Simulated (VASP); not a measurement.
# KLuS2 (Pmmm) in VASP: single point with PBE

Aim: the single point of KLuS2 with PBE.

Everything below comes from runs of VASP 6.6.1. Logs are shortened: lines on timing, memory, paths and dates and some standing lists are left out, and cuts for length are marked.

## (1) The cell of the first run

Symmetry: Pmmm, No. 47, orthorhombic system. Conventional cell: a = 3.704 Å, b = 4.321 Å, c = 7.549 Å, α = 90.00°, β = 90.00°, γ = 90.00°. K (site symmetry mmm) has 8 S at 3.46 Å and 2 K at 3.70 Å as nearest neighbours. Lu (site symmetry mmm) has 4 S at 2.59 Å as nearest neighbours. Around S (site symmetry mm2) lie 2 Lu at 2.59 Å.

The cell was built by a generator and needn't be a form met in nature.

## (2) Single point, PBE (species swapped into the KAgO2 type (Pmmm, No. 47))

INCAR

```
SYSTEM = KLuS2
PREC = Accurate
ENCUT = 520
EDIFF = 1E-6
ISMEAR = 0
SIGMA = 0.01
LREAL = .False.
LASPH = .True.
NELM = 100
ALGO = Fast
ISIF = 2
LWAVE = .False.
LCHARG = .True.
GGA = PE
LELF = .True.
LVHAR = .True.
NBANDS = 31
```

KPOINTS

```
regular mesh
0
Gamma
  10 8 6
  0 0 0
```

POSCAR

```
KLuS2
1.0
    3.7041690624      0.0000000000      0.0000000000
    0.0000000000      4.3210949160      0.0000000000
    0.0000000000      0.0000000000      7.5485341075
K Lu S
1 1 2
Direct
    0.0000000000      0.5000000000      0.0000000000
    0.0000000000      0.0000000000      0.5000000000
    0.5000000000      0.0000000000      0.7400994738
    0.5000000000      0.0000000000      0.2599005262
```

Potentials or basis: VASP PAW PBE potentials, release 64 (K_sv, Lu, S).

Command:

```sh
$ cat potpaw_PBE.64/K_sv/POTCAR potpaw_PBE.64/Lu/POTCAR potpaw_PBE.64/S/POTCAR > POTCAR
$ mpirun -np 1 vasp_std > vasp.out
```

OUTCAR:

```text
SYSTEM = KLuS2
   PREC = Accurate
   ENCUT = 520
   EDIFF = 1E-6
   ISMEAR = 0
   LREAL = .False.
   LASPH = .True.
   NELM = 100
   ISIF = 2
   GGA = PE

 ion  position               nearest neighbor table
   1  0.000  0.500  0.000-
   2  0.000  0.000  0.500-   3 2.59   4 2.59   3 2.59   4 2.59
   3  0.500  0.000  0.740-   2 2.59   2 2.59
   4  0.500  0.000  0.260-   2 2.59   2 2.59

  LATTYP: Found a simple orthorhombic cell.
 ALAT       =     3.7041690624
 B/A-ratio  =     1.1665490541
 C/A-ratio  =     2.0378481598

  Lattice vectors:

 A1 = (   3.7041690624,   0.0000000000,   0.0000000000)
 A2 = (   0.0000000000,   4.3210949160,   0.0000000000)
 A3 = (   0.0000000000,   0.0000000000,   7.5485341075)

Analysis of symmetry for initial positions (statically):
=====================================================================
 Subroutine PRICEL returns:
 Original cell was already a primitive cell.

 Routine SETGRP: Setting up the symmetry group for a
 simple orthorhombic supercell.

 Subroutine GETGRP returns: Found  8 space group operations
 (whereof  8 operations were pure point group operations)
 out of a pool of  8 trial point group operations.

The static configuration has the point symmetry D_2h.

Analysis of symmetry for dynamics (positions and initial velocities):
=====================================================================
 Subroutine PRICEL returns:
 Original cell was already a primitive cell.

 Routine SETGRP: Setting up the symmetry group for a
 simple orthorhombic supercell.

 Subroutine GETGRP returns: Found  8 space group operations
 (whereof  8 operations were pure point group operations)
 out of a pool of  8 trial point group operations.

The dynamic configuration has the point symmetry D_2h.

 Subroutine INISYM returns: Found  8 space group operations
 (whereof  8 operations are pure point group operations),
 and found     1 'primitive' translations

----------------------------------------------------------------------------------------

                                     Primitive cell

  volume of cell :     120.8223

  direct lattice vectors                    reciprocal lattice vectors
     3.704169062  0.000000000  0.000000000     0.269966080  0.000000000  0.000000000
     0.000000000  4.321094916  0.000000000     0.000000000  0.231422827  0.000000000
     0.000000000  0.000000000  7.548534108     0.000000000  0.000000000  0.132476052

  length of vectors
     3.704169062  4.321094916  7.548534108     0.269966080  0.231422827  0.132476052

  position of ions in fractional coordinates (direct lattice)
     0.000000000  0.500000000  0.000000000
     0.000000000  0.000000000  0.500000000
     0.500000000  0.000000000  0.740099474
     0.500000000  0.000000000  0.259900526

  ion indices of the primitive-cell ions
   primitive index   ion index
                 1           1
                 2           2
                 3           3
                 4           4

----------------------------------------------------------------------------------------

 KPOINTS: regular mesh

Automatic generation of k-mesh.
 Grid dimensions read from file:
 generate k-points for:   10    8    6

 Generating k-lattice:

  Cartesian coordinates                     Fractional coordinates (reciprocal lattice)
     0.026996608  0.000000000  0.000000000     0.100000000  0.000000000  0.000000000
     0.000000000  0.028927853  0.000000000     0.000000000  0.125000000  0.000000000
     0.000000000  0.000000000  0.022079342     0.000000000  0.000000000  0.166666667

  Length of vectors
     0.026996608  0.028927853  0.022079342

  Shift w.r.t. Gamma in fractional coordinates (k-lattice)
     0.000000000  0.000000000  0.000000000

 Subroutine IBZKPT returns following result:
 ===========================================

 Found    120 irreducible k-points:

 Following reciprocal coordinates:
            Coordinates               Weight
  0.000000  0.000000  0.000000      1.000000
  0.100000  0.000000  0.000000      2.000000
  0.200000  0.000000  0.000000      2.000000
  0.300000  0.000000  0.000000      2.000000
  0.400000  0.000000  0.000000      2.000000
  0.500000  0.000000  0.000000      1.000000
[... 16 lines left out ...]
  0.400000  0.375000  0.000000      4.000000
  0.500000  0.375000  0.000000      2.000000
 [... further k-points ...]
   k-points           NKPTS =    120   k-points in BZ     NKDIM =    120   number of bands    NBANDS=     31
   number of dos      NEDOS =    301   number of ions     NIONS =      4
   total plane-waves  NPLWV =  50176
   dimension x,y,z NGX =    28 NGY =   32 NGZ =   56
   dimension x,y,z NGXF=    56 NGYF=   64 NGZF=  112
   ions per type =               1   1   2
   NGX,Y,Z   is equivalent  to a cutoff of  12.57, 12.31, 12.33 a.u.
   NGXF,Y,Z  is equivalent  to a cutoff of  25.13, 24.62, 24.67 a.u.
 SYSTEM =  KLuS2
   PREC   = accura    normal or accurate (medium, high low for compatibility)
   ISTART =      0    job   : 0-new  1-cont  2-samecut
   ICHARG =      2    charge: 1-file 2-atom 10-const
   ISPIN  =      1    spin polarized calculation?
   LNONCOLLINEAR =      F non collinear calculations
   LSORBIT =      F    spin-orbit coupling
   LASPH  =      T    aspherical Exc in radial PAW
   ENCUT  =  520.0 eV  38.22 Ry    6.18 a.u.   6.89  8.03 14.04*2*pi/ulx,y,z
   NELM   =    100;   NELMIN=  2; NELMDL= -5     # of ELM steps
   EDIFF  = 0.1E-05   stopping-criterion for ELM
   LREAL  =      F    real-space projection
   EDIFFG = 0.1E-04   stopping-criterion for IOM
   NSW    =      0    number of steps for IOM
   IBRION =     -1    ionic relax: 0-MD 1-quasi-New 2-CG
   NFREE  =      0    steps in history (QN), initial steepest desc. (CG)
   ISIF   =      2    stress and relaxation
   ISYM   =      2    0-nonsym 1-usesym 2-fastsym
   POTIM  = 0.5000    time-step for ionic-motion
   TEBEG  =    0.0;   TEEND  =   0.0 temperature during run
   PSTRESS=    0.0 pullay stress
   NELECT =      46.0000    total number of electrons
   NUPDOWN=      -1.0000    fix difference up-down
   EMIN   =  10.00;   EMAX   =-10.00  energy-range for DOS
   EFERMI =   0.00;   METHOD = LEGACY
   ISMEAR =     0;   SIGMA  =   0.01  broadening in eV -4-tet -1-fermi 0-gaus
   EFERMI_NEDOS =   21; number of points for ismear=-14 and -15
   IALGO  =     68    algorithm
   IMIX   =      4    mixing-type and parameters
     AMIX     =   0.40;   BMIX     =  1.00
     AMIX_MAG =   1.60;   BMIX_MAG =  1.00
  volume/ion in A,a.u.               =      30.21       203.84
  Fermi-wavevector in a.u.,A,eV,Ry     =   1.186529  2.242215 19.154977  1.407851
  Thomas-Fermi vector in A             =   2.322700
   LORBIT       =      0    0 simple, 1 ext, 2 COOP (PROOUT), +10 PAW based schemes
   GGA     = PE    functional components
   LHFCALC =     F    Hartree Fock is set to
   AEXX    =    0.0000 exact exchange contribution
   IVDW    =     0    specifies the selected vdW correction
   LEPSILON=     F    determine dielectric tensor
   LRPA    =     F    only Hartree local field effects (RPA)
 non-spin polarized calculation
 RMM-DIIS sequential band-by-band and
 Gauss-broadening in eV      SIGMA  =   0.01
  energy-cutoff  :      520.00
  volume of cell :      120.82
 maximum number of plane-waves:      3284
 NGX is ok and might be reduce to    28
   NGX = 13   NGY = 17   NGZ = 29

 number of electron      46.0000012 magnetization

 Free energy of the ion-electron system (eV)
  ---------------------------------------------------
  ext. energy  EPLUGINS =         0.00000000
  ---------------------------------------------------
  free energy    TOTEN  =       -19.30934431 eV

  energy without entropy =      -19.30934430  energy(sigma->0) =      -19.30934431

 E-fermi :   0.9844     XC(G=0):  -8.3520

 val. band max:        0.9553990821   @ k =   0.0000   0.5000   0.5000
 cond. band min:       1.0133824919   @ k =   0.0000   0.0000   0.0000
 fundamental gap:      0.0579834098
 Fermi energy:         0.9843899328

 k-point     1 :       0.0000    0.0000    0.0000
  band No.  band energies     occupation
      1     -54.9243      2.00000
      2     -28.5780      2.00000
      3     -25.9741      2.00000
      4     -25.4684      2.00000
      5     -25.3572      2.00000
      6     -12.1295      2.00000
[... 23 lines left out ...]
     30       6.3315      0.00000
     31       7.5755      0.00000

 k-point     2 :       0.1000    0.0000    0.0000
  band No.  band energies     occupation
      1     -54.9239      2.00000
      2     -28.5755      2.00000
      3     -25.9730      2.00000
      4     -25.4651      2.00000
      5     -25.3738      2.00000
      6     -12.1213      2.00000
[... 23 lines left out ...]
     30       6.5093      0.00000
     31       7.3345      0.00000

 k-point     3 :       0.2000    0.0000    0.0000
  band No.  band energies     occupation
      1     -54.9229      2.00000
      2     -28.5688      2.00000
      3     -25.9700      2.00000
      4     -25.4564      2.00000
      5     -25.4169      2.00000
      6     -12.0993      2.00000
[... 23 lines left out ...]
     30       6.9718      0.00000
     31       7.2821      0.00000

 k-point     4 :       0.3000    0.0000    0.0000
  band No.  band energies     occupation
      1     -54.9217      2.00000
      2     -28.5605      2.00000
      3     -25.9663      2.00000
      4     -25.4696      2.00000
      5     -25.4457      2.00000
      6     -12.1948      2.00000
[... 635 lines left out ...]
     30       7.4795      0.00000
     31       8.0118      0.00000

 k-point    23 :       0.4000    0.3750    0.0000
  band No.  band energies     occupation
      1     -54.9204      2.00000
      2     -28.5505      2.00000
      3     -25.9800      2.00000
      4     -25.5098      2.00000
      5     -25.4355      2.00000
      6     -12.2387      2.00000
[... 23 lines left out ...]
     30       7.9128      0.00000
     31       8.3235      0.00000

 k-point    24 :       0.5000    0.3750    0.0000
  band No.  band energies     occupation
      1     -54.9201      2.00000
      2     -28.5480      2.00000
      3     -25.9788      2.00000
      4     -25.5257      2.00000
      5     -25.4322      2.00000
      6     -12.2680      2.00000
[... 23 lines left out ...]
     30       7.3468      0.00000
     31       8.3781      0.00000

 [... further k-points ...]

------------------------ aborting loop because EDIFF is reached ----------------------------------------

  FORCE on cell =-STRESS in cart. coord.  units (eV):
  Direction    XX          YY          ZZ          XY          YZ          ZX
  --------------------------------------------------------------------------------------
  -------------------------------------------------------------------------------------
  Total       -2.1345964     -2.1977485     -2.0013267     -0.0000000      0.0000000      0.0000000
  in kB      -28.3060411    -29.1434764    -26.5388035     -0.0000000      0.0000000      0.0000000
  external PRESSURE =     -27.9961070 kB  Pullay stress =       0.0000000 kB

 VOLUME and BASIS-vectors are now :
 -----------------------------------------------------------------------------
  energy-cutoff  :      520.00
  volume of cell :      120.82
      direct lattice vectors                 reciprocal lattice vectors
     3.704169062  0.000000000  0.000000000     0.269966080  0.000000000  0.000000000
     0.000000000  4.321094916  0.000000000     0.000000000  0.231422827  0.000000000
     0.000000000  0.000000000  7.548534108     0.000000000  0.000000000  0.132476052

 POSITION                                       TOTAL-FORCE (eV/Angst)
 -----------------------------------------------------------------------------------
      0.00000      2.16055      0.00000         0.000000      0.000000     -0.000000
      0.00000      0.00000      3.77427         0.000000      0.000000     -0.000000
      1.85208      0.00000      5.58667         0.000000      0.000000      0.028653
      1.85208      0.00000      1.96187         0.000000      0.000000     -0.028653
 -----------------------------------------------------------------------------------
    total drift:                               -0.000000     -0.000000      0.000000

  FREE ENERGIE OF THE ION-ELECTRON SYSTEM (eV)
  ---------------------------------------------------
  free  energy   TOTEN  =       -19.3093443098 eV

  energy  without entropy=      -19.3093443046  energy(sigma->0) =      -19.30934431
```

Wall time 15 min (1 thread of AMD EPYC 9R45 (Zen 5), shared host); peak memory 0.54 GiB.

Results:

- Free energy: -19.3093 eV
- Pressure: -2.8 GPa
- Largest force: 0.029 eV/Å
- Band gap on the k mesh: 0.06 eV, indirect (least direct gap 0.21 eV)

Forces in eV/Å, atoms in the order of the input:
```
K    0.000  0.000  0.000
Lu   0.000  0.000  0.000
S    0.000  0.000  0.029
S    0.000  0.000 -0.029
```

Stress tensor (GPa, compression positive):
```
-2.83  0.00  0.00
 0.00 -2.91  0.00
 0.00  0.00 -2.65
```

Levels at points of the mesh, in eV from the valence-band top:
```
           k point  band 19  band 20  band 21  band 22  band 23  band 24  band 25  band 26  band 27  band 28
(0.00, 0.00, 0.00)    -1.58    -1.14    -0.92    -0.21    -0.15     0.06     2.38     4.40     4.56     4.89
(0.50, 0.00, 0.00)    -1.93    -1.83    -1.24    -1.20    -0.24     1.13     3.26     3.76     4.65     4.96
(0.00, 0.50, 0.00)    -2.49    -2.06    -1.51    -0.21    -0.10     2.70     3.05     3.77     3.94     4.29
(0.50, 0.50, 0.00)    -2.19    -1.86    -1.77    -1.21    -1.13     2.19     2.85     2.90     4.31     5.59
(0.00, 0.00, 0.50)    -1.60    -1.36    -1.12    -0.93    -0.12     0.18     2.90     3.99     4.40     4.81
(0.50, 0.00, 0.50)    -2.24    -1.82    -1.30    -1.10    -0.41     1.17     3.33     4.07     4.89     5.71
(0.00, 0.50, 0.50)    -2.37    -2.21    -1.56    -0.98     0.00     2.99     3.61     3.62     3.75     3.95
(0.50, 0.50, 0.50)    -2.22    -1.87    -1.87    -1.17    -1.08     1.97     2.93     3.18     4.31     5.69
```

Caveat: spin-orbit coupling is left out, which moves the levels of the heavy elements.
